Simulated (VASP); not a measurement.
# A VASP study of ZnCu3H6Cl2O6 (Herbertsmithite) (r2SCAN): structure first, properties next, part 2 of 7

Aim: relax ZnCu3H6Cl2O6 (Herbertsmithite) with r2SCAN, compute its properties on that cell and hold them against experiment. The start is a cell from a database of measured crystal structures.

VASP 6.6.1; r2SCAN, no spin polarisation; plane waves and PAW (Zn, Cu, H, Cl, O).

So far: The starting structure; Relaxing cell and atoms (r2SCAN).

### Step 2. Relaxing cell and atoms (r2SCAN) (continued)

From OUTCAR (step 2):

```text
ion  position               nearest neighbor table
   1  0.500  0.500  0.500-  14 2.12  18 2.12  15 2.12  16 2.12  17 2.12  13 2.12
   2  0.500  0.500  0.000-  13 1.98  15 1.98  16 1.98  17 1.98
   3  0.000  0.500  0.500-  13 1.98  16 1.98  14 1.98  18 1.98
   4  0.500  0.000  0.500-  15 1.98  17 1.98  14 1.98  18 1.98
   5  0.224  0.811  0.224-  13 0.88
   6  0.224  0.224  0.811-  14 0.88
   7  0.811  0.224  0.224-  15 0.88
   8  0.776  0.189  0.776-  16 0.88
   9  0.189  0.776  0.776-  17 0.88
  10  0.776  0.776  0.189-  18 0.88
  11  0.194  0.194  0.194-
  12  0.806  0.806  0.806-
  13  0.267  0.650  0.267-   5 0.88   3 1.98   2 1.98   1 2.12
  14  0.267  0.267  0.650-   6 0.88   4 1.98   3 1.98   1 2.12
  15  0.650  0.267  0.267-   7 0.88   4 1.98   2 1.98   1 2.12
  16  0.733  0.350  0.733-   8 0.88   3 1.98   2 1.98   1 2.12
  17  0.350  0.733  0.733-   9 0.88   4 1.98   2 1.98   1 2.12
  18  0.733  0.733  0.350-  10 0.88   4 1.98   3 1.98   1 2.12

  LATTYP: Found a trigonal (rhomboedric) cell.
 ALAT       =     6.1302192548
 COS(alpha) =     0.3786047380

 Subroutine GETGRP returns: Found 12 space group operations
 (whereof 12 operations were pure point group operations)

The static configuration has the point symmetry D_3d.

 Found     19 irreducible k-points:

   k-points           NKPTS =     19   k-points in BZ     NKDIM =     19   number of bands    NBANDS=     68

   dimension x,y,z NGX =    48 NGY =   48 NGZ =   48
   dimension x,y,z NGXF=    96 NGYF=   96 NGZF=   96

   ENCUT  =  520.0 eV  38.22 Ry    6.18 a.u.  11.40 11.40 11.40*2*pi/ulx,y,z

   NELECT =     101.0000    total number of electrons

 k-points in reciprocal lattice and weights: Automatic mesh
   0.00000000  0.00000000  0.00000000       0.008
   0.20000000  0.00000000  0.00000000       0.048
   0.40000000  0.00000000  0.00000000       0.048
   0.20000000  0.20000000  0.00000000       0.048
   0.40000000  0.20000000 -0.00000000       0.096
  -0.40000000  0.20000000 -0.00000000       0.096
  -0.20000000  0.20000000  0.00000000       0.048
   0.40000000  0.40000000  0.00000000       0.048
  -0.40000000  0.40000000  0.00000000       0.048
[...]
0.40000000  0.40000000  0.40000000       0.016
  -0.40000000  0.40000000  0.40000000       0.048

 average (electrostatic) potential at core
       1 -41.1396       2 -74.3898       3 -74.3898       4 -74.3898       5 -39.2229
       6 -39.2229       7 -39.2229       8 -39.2229       9 -39.2229      10 -39.2229
      11 -95.8444      12 -95.8444      13 -77.4962      14 -77.4962      15 -77.4962
      16 -77.4962      17 -77.4962      18 -77.4962

 E-fermi :   1.9294

 k-point     1 :       0.0000    0.0000    0.0000
  band No.  band energies     occupation
    ...
     47       0.8866      2.00000
     48       0.8866      2.00000
     49       0.9337      2.00000
     50       1.8130      1.99901
     51       1.8130      1.99901
     52       2.9169      0.00000
     53       5.0782      0.00000
     54       8.6263      0.00000
     55       8.6263      0.00000
     56       9.2969      0.00000
    ...

 k-point     2 :       0.2000    0.0000    0.0000
  band No.  band energies     occupation
    ...
     47       0.8866      2.00000
     48       0.9002      2.00000
     49       0.9169      2.00000
     50       1.8069      1.99947
     51       1.8168      1.99856
     52       2.7896      0.00000
     53       5.5150      0.00000
     54       8.2717      0.00000
     55       8.6670      0.00000
     56       9.0771      0.00000
    ...

 k-point     3 :       0.4000    0.0000    0.0000
  band No.  band energies     occupation
    ...
     47       0.8572      2.00000
     48       0.9193      2.00000
     49       0.9200      2.00000
     50       1.8146      1.99884
     51       1.8702      1.90615
     52       2.5425      0.00000
     53       6.4682      0.00000
     54       7.5000      0.00000
     55       8.8647      0.00000
     56       8.8888      0.00000
    ...

  Total        0.0064988      0.0064988      0.0993190      0.0000000     -0.0000000     -0.0000000
  in kB        0.0550297      0.0550297      0.8410042      0.0000000     -0.0000000     -0.0000000
  external PRESSURE =       0.3170212 kB  Pullay stress =       0.0000000 kB

  energy-cutoff  :      520.00
  volume of cell :      189.21
      direct lattice vectors                 reciprocal lattice vectors
     3.479944863  2.009147103  4.510339929     0.143680437  0.082953939  0.073904260
    -3.479944863  2.009147103  4.510339929    -0.143680437  0.082953939  0.073904260
     0.000000000 -4.018294206  4.510339929     0.000000000 -0.165907878  0.073904260

 POSITION                                       TOTAL-FORCE (eV/Angst)
 -----------------------------------------------------------------------------------
      0.00000      0.00000      6.76551         0.000000     -0.000000     -0.000000
      0.00000      2.00915      4.51034         0.000000     -0.000000     -0.000000
     -1.73997     -1.00457      4.51034         0.000000     -0.000000     -0.000000
      1.73997     -1.00457      4.51034         0.000000     -0.000000     -0.000000
     -2.08142      1.20171      5.68456        -0.001146      0.000662     -0.001379
      0.00000     -2.40342      5.68456         0.000000     -0.001324     -0.001379
      2.08142      1.20171      5.68456         0.001146      0.000662     -0.001379
      2.08142     -1.20171      7.84646         0.001146     -0.000662      0.001379
     -2.08142     -1.20171      7.84646        -0.001146     -0.000662      0.001379
      0.00000      2.40342      7.84646         0.000000      0.001324      0.001379
      0.00000      0.00000      2.42448         0.000000     -0.000000      0.000441
      0.00000      0.00000     11.10654         0.000000     -0.000000     -0.000441
     -1.30244      0.75197      5.28035        -0.002807      0.001621     -0.006289
      0.00000     -1.50393      5.28035         0.000000     -0.003242     -0.006289
      1.30244      0.75197      5.28035         0.002807      0.001621     -0.006289
      1.30244     -0.75197      8.25067         0.002807     -0.001621      0.006289
     -1.30244     -0.75197      8.25067        -0.002807     -0.001621      0.006289
      0.00000      1.50393      8.25067         0.000000      0.003242      0.006289
 -----------------------------------------------------------------------------------
    total drift:                                0.000000      0.000000     -0.000000

  FREE ENERGIE OF THE ION-ELECTRON SYSTEM (eV)
  ---------------------------------------------------
  free  energy   TOTEN  =      -127.7416459490 eV

  energy  without entropy=     -127.7318177978  energy(sigma->0) =     -127.73673187

 reached required accuracy - stopping structural energy minimisation

 total charge
# of ion       s       p       d       tot
------------------------------------------
    1        0.371   0.385   9.932  10.688
    2        0.343   0.365   9.134   9.842
    3        0.343   0.365   9.134   9.842
    4        0.343   0.365   9.134   9.842
    5        0.589   0.133   0.000   0.721
    6        0.589   0.133   0.000   0.721
    7        0.589   0.133   0.000   0.721
    8        0.589   0.133   0.000   0.721
    9        0.589   0.133   0.000   0.721
   10        0.589   0.133   0.000   0.721
   11        1.605   3.583   0.000   5.188
   12        1.605   3.583   0.000   5.188
   13        1.568   3.562   0.000   5.129
   14        1.568   3.562   0.000   5.129
   15        1.568   3.562   0.000   5.129
   16        1.568   3.562   0.000   5.129
   17        1.568   3.562   0.000   5.129
   18        1.568   3.562   0.000   5.129
--------------------------------------------------
tot         17.549  30.811  37.333  85.694

[... 3 further parts left out ...]
```

CONTCAR:

```
ZnCu3H6Cl2O6
   1.00000000000000
     3.4799448625586074    2.0091471031411561    4.5103399292149815
    -3.4799448625586074    2.0091471031411561    4.5103399292149815
     0.0000000000000000   -4.0182942062823122    4.5103399292149815
  Zn              Cu              H               Cl              O
     1     3     6     2     6
Direct
     0.5000000000000000    0.5000000000000000    0.5000000000000000
     0.5000000000000000    0.5000000000000000    0.0000000000000000
     0.0000000000000000    0.5000000000000000    0.5000000000000000
     0.5000000000000000    0.0000000000000000    0.5000000000000000
     0.2207400231148397    0.8188594103580690    0.2207400231148573
     0.2207400231148572    0.2207400231148572    0.8188594103580511
     0.8188594103580690    0.2207400231148397    0.2207400231148573
     0.7792599768851602    0.1811405896419309    0.7792599768851425
     0.1811405896419309    0.7792599768851602    0.7792599768851425
     0.7792599768851425    0.7792599768851425    0.1811405896419485
     0.1791796701587938    0.1791796701587938    0.1791796701587938
     0.8208203298412066    0.8208203298412066    0.8208203298412066
     0.2654830558985311    0.6397545405399889    0.2654830558985133
     0.2654830558985133    0.2654830558985133    0.6397545405400068
     0.6397545405399889    0.2654830558985311    0.2654830558985133
     0.7345169441014693    0.3602454594600109    0.7345169441014867
     0.3602454594600109    0.7345169441014691    0.7345169441014867
     0.7345169441014867    0.7345169441014867    0.3602454594599934
```

This run has no spin polarisation, although Cu can carry a moment. Its electron count is odd, so without a moment it is a metal by construction. The PAW data sets were made with PBE, which is usual practice but a small mismatch for other functionals. Oxides and halides of Cu are often magnetic insulators, and a metal at this level, without U or exact exchange, may be an artefact. The run keeps the 12 symmetry operations of its start, so it cannot find a distortion of lower symmetry.

Step by step (22 of 45):

| step | energy less that of the first step (eV) | largest force (eV/Å) | pressure (GPa) | volume (Å³) |
| --- | --- | --- | --- | --- |
| 1 | 0.0000 | 6.6730 | 9.02 | 189.76 |
| 3 | 4.8242 | 6.2703 | -8.31 | 199.27 |
| 5 | -1.6443 | 1.2939 | -1.21 | 192.40 |
| 7 | -1.7149 | 0.4305 | 0.20 | 191.84 |
| 9 | -1.7581 | 0.3533 | -0.40 | 192.19 |
| 11 | -1.8117 | 0.2751 | -1.18 | 190.41 |
| 14 | -1.8289 | 0.1284 | 0.32 | 187.57 |
| 16 | -1.8303 | 0.1175 | 0.32 | 187.61 |
| 18 | -1.8361 | 0.1677 | -0.07 | 188.55 |
| 20 | -1.8378 | 0.0703 | -0.24 | 188.71 |
| 22 | -1.8380 | 0.1080 | -0.33 | 188.78 |
| 24 | -1.8424 | 0.0779 | -0.03 | 188.56 |
| 26 | -1.8461 | 0.0955 | 0.52 | 188.10 |
| 28 | -1.8507 | 0.1061 | 0.19 | 189.12 |
| 30 | -1.8519 | 0.0435 | -0.10 | 189.47 |
| 32 | -1.8524 | 0.0423 | -0.14 | 189.49 |
| 35 | -1.8547 | 0.0199 | 0.05 | 189.11 |
| 37 | -1.8548 | 0.0444 | -0.02 | 189.16 |
| 39 | -1.8549 | 0.0322 | -0.04 | 189.16 |
| 41 | -1.8550 | 0.0168 | 0.00 | 189.22 |
| 43 | -1.8551 | 0.0109 | -0.01 | 189.20 |
| 45 | -1.8551 | 0.0071 | 0.03 | 189.21 |

| conventional cell, symmetrised | before | after | change |
| --- | --- | --- | --- |
| a (Å) | 6.834 | 6.960 | +1.8 % |
| b (Å) | 6.834 | 6.960 | +1.8 % |
| c (Å) | 14.075 | 13.531 | -3.9 % |
| volume (Å³/atom) | 10.54 | 10.51 | -0.3 % |

The atoms that moved most (Å, as changes of fractional coordinates times the final cell):

| atom | dx | dy | dz | length |
| --- | --- | --- | --- | --- |
| Cl12 | 0.000 | 0.000 | 0.205 | 0.205 |
| Cl11 | 0.000 | 0.000 | -0.205 | 0.205 |
| O18 | 0.000 | -0.036 | 0.058 | 0.068 |
| O14 | 0.000 | 0.036 | -0.058 | 0.068 |
| O17 | 0.031 | 0.018 | 0.058 | 0.068 |
| O16 | -0.031 | 0.018 | 0.058 | 0.068 |
| O15 | -0.031 | -0.018 | -0.058 | 0.068 |
| O13 | 0.031 | -0.018 | -0.058 | 0.068 |

Final coordinates:

```xyz
18
Lattice="3.4799 2.0091 4.5103 -3.4799 2.0091 4.5103 0.0000 -4.0183 4.5103" Properties=species:S:1:pos:R:3 pbc="T T T"
Zn    0.0000    0.0000    6.7655
Cu    0.0000    2.0091    4.5103
Cu   -1.7400   -1.0046    4.5103
Cu    1.7400   -1.0046    4.5103
H    -2.0814    1.2017    5.6846
H     0.0000   -2.4034    5.6846
H     2.0814    1.2017    5.6846
H     2.0814   -1.2017    7.8465
H    -2.0814   -1.2017    7.8465
H     0.0000    2.4034    7.8465
Cl    0.0000    0.0000    2.4245
Cl    0.0000    0.0000   11.1065
O    -1.3024    0.7520    5.2803
O     0.0000   -1.5039    5.2803
O     1.3024    0.7520    5.2803
O     1.3024   -0.7520    8.2507
O    -1.3024   -0.7520    8.2507
O     0.0000    1.5039    8.2507
```

Numbers from this step:

| Property | Result |
| --- | --- |
| electrons | 101 |
| bands | 68 |
| irreducible k-points | 19 |
| symmetry operations | 12 |
| free energy (TOTEN) | -127.7416 eV |
| energy at zero smearing | -127.7367 eV |
| Fermi energy | 1.929 eV |
| pressure | 0.03170 GPa |
| metallic | yes |
| SCF cycles over all ionic steps | 340 |

It ends with a largest force of 0.007 eV/Å and a pressure of 0.03 GPa. The volume lies -0.3 % from that of the database's start, which holds the thermal and zero-point expansion of its experiment.

Measured cost of this study's runs, whether or not they are used above (VASP, r2SCAN, ZnCu3H6Cl2O6, 18 atoms, cutoff 520 eV), all on 8 MPI ranks of AMD EPYC 9R45 (Zen 5), shared host:

| run | k-mesh | runs | wall time |
| --- | --- | --- | --- |
| cell relaxation | 5×5×5 | 1 | 54 min |
| SCF | 5×5×5 | 8 | 1.9 to 2.4 min each |
| SCF and bands | 5×5×5 | 1 | 8.7 min |
| SCF and DOS | 7×7×7 | 1 | 5 min |
| SCF and field gradients | 5×5×5 | 1 | 2.5 min |

(Continued in part 3 of 7.)

[Lines on the potential files, build, host, timing and source positions are cut from VASP's logs without a mark.]

[Logs are printed without paths, hosts, clocks, repeated set-up lines and the standing remarks that a program may print on its own settings, such as how far it seeks lower states.]

[Hosts, paths, dates, database ids (printed as entryN), source tags and the programs' standing remarks are cut or masked in the printed files.]

[A measured line is paired with the nearest computed mode of its activity, which favours agreement.]

[In band tables of VASP the shares of atoms and orbitals are scaled to a sum of 1 inside the atoms' spheres.]
